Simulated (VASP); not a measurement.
# Ta2O5 (P2/m) in VASP: single point with PBEsol

Aim: the single point of Ta2O5 with PBEsol.

Program: VASP 6.6.1. These are calculated values, not measurements. Logs are shortened: lines on timing, memory, paths and dates and some standing lists are left out, and cuts for length are marked.

### Step 1. The cell of the first run

The structure is monoclinic, space group P2/m (No. 10). Conventional cell: a = 3.841 Å, b = 3.863 Å, c = 6.778 Å, α = 90.00°, β = 105.57°, γ = 90.00°. Ta (site symmetry m) has 6 O at 1.90 to 2.21 Å within 2.5 Å. O (site symmetry m) has 2 Ta at 1.93 Å within 2.6 Å. Within 2.6 Å of O (site symmetry m) lie 3 Ta at 1.98 to 2.21 Å and 2 O at 2.55 to 2.56 Å. Within 2.5 Å of O (site symmetry 2/m) lie 2 Ta at 1.90 Å.

### Step 2. Single point, PBEsol

INCAR reads:

```
PREC = Accurate
ENCUT = 700
EDIFF = 1E-6
ISMEAR = 0
SIGMA = 0.1
LREAL = False
LASPH = True
NELM = 120
ALGO = Normal
ISIF = 2
LWAVE = False
LCHARG = False
GGA = PS
NBANDS = 37
GGA_COMPAT = False
```

KPOINTS reads:

```
regular mesh
0
Gamma
  6 6 4
```

POSCAR reads:

```
Ta2O5
1.0
    3.8414080139      0.0000000000      0.0000000000
    0.0000000000      3.8627157500      0.0000000000
   -1.8189421445      0.0000000000      6.5289594201
Ta O
2 5
Direct
    0.6495307300      0.0000000000      0.7913145300
    0.3504692700      0.0000000000      0.2086854700
    0.6621243000      0.5000000000      0.7983292900
    0.3378757000      0.5000000000      0.2016707100
    0.1897605700      0.0000000000      0.8706212500
    0.8102394300      0.0000000000      0.1293787500
    0.5000000000      0.0000000000      0.5000000000
```

Potentials or basis: VASP PAW PBE potentials, release 64 (Ta_sv_GW, O).

Launch:

```console
$ cat potpaw_PBE.64/Ta_sv_GW/POTCAR potpaw_PBE.64/O/POTCAR > POTCAR
$ mpirun -np 1 vasp_std > vasp.out
```

OUTCAR:

```text
PREC = Accurate
   ENCUT = 700
   EDIFF = 1E-6
   ISMEAR = 0
   LREAL = False
   LASPH = True
   NELM = 120
   ISIF = 2
   GGA = PS

 ion  position               nearest neighbor table
   1  0.650  0.000  0.791-   7 1.90   3 1.93   3 1.93   5 1.98   5 2.00   6 2.21
   2  0.350  0.000  0.209-   7 1.90   4 1.93   4 1.93   6 1.98   6 2.00   5 2.21
   3  0.662  0.500  0.798-   1 1.93   1 1.93
   4  0.338  0.500  0.202-   2 1.93   2 1.93
   5  0.190  0.000  0.871-   1 1.98   1 2.00   2 2.21
   6  0.810  0.000  0.129-   2 1.98   2 2.00   1 2.21
   7  0.500  0.000  0.500-   1 1.90   2 1.90

  LATTYP: Found a simple monoclinic cell.
 ALAT       =     3.8414080139
 B/A-ratio  =     1.0055468557
 C/A-ratio  =     1.7643530617
 COS(beta)  =    -0.2683755528

  Lattice vectors:

 A1 = (   3.8414080139,   0.0000000000,   0.0000000000)
 A2 = (   0.0000000000,   3.8627157500,   0.0000000000)
 A3 = (  -1.8189421445,   0.0000000000,   6.5289594201)

Analysis of symmetry for initial positions (statically):
=====================================================================
 Subroutine PRICEL returns:
 Original cell was already a primitive cell.

 Routine SETGRP: Setting up the symmetry group for a
 simple monoclinic supercell.

 Subroutine GETGRP returns: Found  4 space group operations
 (whereof  4 operations were pure point group operations)
 out of a pool of  4 trial point group operations.

The static configuration has the point symmetry C_2h.

Analysis of symmetry for dynamics (positions and initial velocities):
=====================================================================
 Subroutine PRICEL returns:
 Original cell was already a primitive cell.

 Routine SETGRP: Setting up the symmetry group for a
 simple monoclinic supercell.

 Subroutine GETGRP returns: Found  4 space group operations
 (whereof  4 operations were pure point group operations)
 out of a pool of  4 trial point group operations.

The dynamic configuration has the point symmetry C_2h.

 Subroutine INISYM returns: Found  4 space group operations
 (whereof  4 operations are pure point group operations),
 and found     1 'primitive' translations

----------------------------------------------------------------------------------------

                                     Primitive cell

[... 102 lines left out ...]
   EDIFFG = 0.1E-04   stopping-criterion for IOM
   NSW    =      0    number of steps for IOM
   IBRION =     -1    ionic relax: 0-MD 1-quasi-New 2-CG
   NFREE  =      0    steps in history (QN), initial steepest desc. (CG)
   ISIF   =      2    stress and relaxation
   ISYM   =      2    0-nonsym 1-usesym 2-fastsym
   POTIM  = 0.5000    time-step for ionic-motion
   TEBEG  =    0.0;   TEEND  =   0.0 temperature during run
   PSTRESS=    0.0 pullay stress
   NELECT =      56.0000    total number of electrons
   NUPDOWN=      -1.0000    fix difference up-down
   EMIN   =  10.00;   EMAX   =-10.00  energy-range for DOS
   EFERMI =   0.00;   METHOD = LEGACY
   ISMEAR =     0;   SIGMA  =   0.10  broadening in eV -4-tet -1-fermi 0-gaus
   EFERMI_NEDOS =   21; number of points for ismear=-14 and -15
   IALGO  =     38    algorithm
   IMIX   =      4    mixing-type and parameters
     AMIX     =   0.40;   BMIX     =  1.00
     AMIX_MAG =   1.60;   BMIX_MAG =  1.00
  volume/ion in A,a.u.               =      13.84        93.40
  Fermi-wavevector in a.u.,A,eV,Ry     =   1.363730  2.577076 25.303571  1.859760
  Thomas-Fermi vector in A             =   2.490108
   LORBIT       =      0    0 simple, 1 ext, 2 COOP (PROOUT), +10 PAW based schemes
   GGA     = PS    functional components
   LHFCALC =     F    Hartree Fock is set to
   AEXX    =    0.0000 exact exchange contribution
   IVDW    =     0    specifies the selected vdW correction
   LEPSILON=     F    determine dielectric tensor
   LRPA    =     F    only Hartree local field effects (RPA)
 non-spin polarized calculation
 Gauss-broadening in eV      SIGMA  =   0.10
  energy-cutoff  :      700.00
  volume of cell :       96.88
 maximum number of plane-waves:      4096
 NGX is ok and might be reduce to    36
   NGX = 17   NGY = 17   NGZ = 29

 number of electron      56.0000000 magnetization

 Free energy of the ion-electron system (eV)
  ---------------------------------------------------
  ext. energy  EPLUGINS =         0.00000000
  ---------------------------------------------------
  free energy    TOTEN  =       -76.33852564 eV

  energy without entropy =      -76.33852564  energy(sigma->0) =      -76.33852564

 E-fermi :   3.2813     XC(G=0): -10.2872

 val. band max:        2.7560731478   @ k =   0.5000   0.5000   0.5000
 cond. band min:       4.9249557197   @ k =   0.0000   0.0000   0.5000
 fundamental gap:      2.1688825720
 Fermi energy:         3.2812552106

 k-point     1 :       0.0000    0.0000    0.0000
  band No.  band energies     occupation
      1     -65.0487      2.00000
      2     -65.0403      2.00000
      3     -31.7830      2.00000
      4     -31.5973      2.00000
      5     -31.5391      2.00000
      6     -31.5326      2.00000
[... 949 lines left out ...]
     36       9.8097      0.00000
     37      11.3861      0.00000

 [... further k-points ...]

------------------------ aborting loop because EDIFF is reached ----------------------------------------

  FORCE on cell =-STRESS in cart. coord.  units (eV):
  Direction    XX          YY          ZZ          XY          YZ          ZX
  --------------------------------------------------------------------------------------
  -------------------------------------------------------------------------------------
  Total       -0.7594928     -0.4144784     -0.7826478      0.0000000      0.0000000     -0.0286542
  in kB      -12.5605049     -6.8546502    -12.9434429      0.0000000      0.0000000     -0.4738842
  external PRESSURE =     -10.7861993 kB  Pullay stress =       0.0000000 kB

 VOLUME and BASIS-vectors are now :
 -----------------------------------------------------------------------------
  energy-cutoff  :      700.00
  volume of cell :       96.88
      direct lattice vectors                 reciprocal lattice vectors
     3.841408014  0.000000000  0.000000000     0.260321215  0.000000000  0.072524456
     0.000000000  3.862715750  0.000000000     0.000000000  0.258885216  0.000000000
    -1.818942145  0.000000000  6.528959420     0.000000000  0.000000000  0.153163764

 POSITION                                       TOTAL-FORCE (eV/Angst)
 -----------------------------------------------------------------------------------
      1.05576      0.00000      5.16646        -0.025400     -0.000000      0.137824
      0.96671      0.00000      1.36250         0.025400     -0.000000     -0.137824
      1.09137      1.93136      5.21226        -0.007173      0.000000     -0.008099
      0.93109      1.93136      1.31670         0.007173     -0.000000      0.008099
     -0.85466      0.00000      5.68425        -0.004671     -0.000000      0.006161
      2.87713      0.00000      0.84471         0.004671     -0.000000     -0.006161
      1.01123      0.00000      3.26448         0.000000     -0.000000      0.000000
 -----------------------------------------------------------------------------------
    total drift:                               -0.000000     -0.000000     -0.000000

  FREE ENERGIE OF THE ION-ELECTRON SYSTEM (eV)
  ---------------------------------------------------
  free  energy   TOTEN  =       -76.3385256430 eV

  energy  without entropy=      -76.3385256430  energy(sigma->0) =      -76.33852564
```

stdout:

```text
POSCAR found type information on POSCAR TaO
 POSCAR found :  2 types and       7 ions
 scaLAPACK will be used
 -----------------------------------------------------------------------------
|                                                                             |
|                                                                             |
|     You enforced a specific xc type in the INCAR file but a different       |
|     I HOPE YOU KNOW WHAT YOU ARE DOING!                                     |
|                                                                             |
 -----------------------------------------------------------------------------

 LDA part: xc-table for (Slater+PW92), standard interpolation
 POSCAR, INCAR and KPOINTS ok, starting setup
 FFT: planning ... GRIDC
 FFT: planning ... GRID_SOFT
 FFT: planning ... GRID
 WAVECAR not read
 entering main loop
```

It took 5.4 min on 1 thread of Intel Xeon Platinum 8375C at 2.90GHz (Ice Lake), shared host; peak memory 0.42 GiB.

What came out:

```
Free energy            : -76.3385 eV
Pressure               : -1.1 GPa
Largest force          : 0.140 eV/Å
Band gap on the k mesh : 2.17 eV (least direct gap 2.83 eV)
```

Forces on the atoms (eV/Å):
```
Ta  -0.025  0.000  0.138
Ta   0.025  0.000 -0.138
O   -0.007  0.000 -0.008
O    0.007  0.000  0.008
O   -0.005  0.000  0.006
O    0.005  0.000 -0.006
O    0.000  0.000  0.000
```

Caveat: the PAW data sets were made with another functional, which shifts forces and pressure a little; spin-orbit coupling is left out, which moves the levels of the heavy elements. A k mesh can miss the band edges.
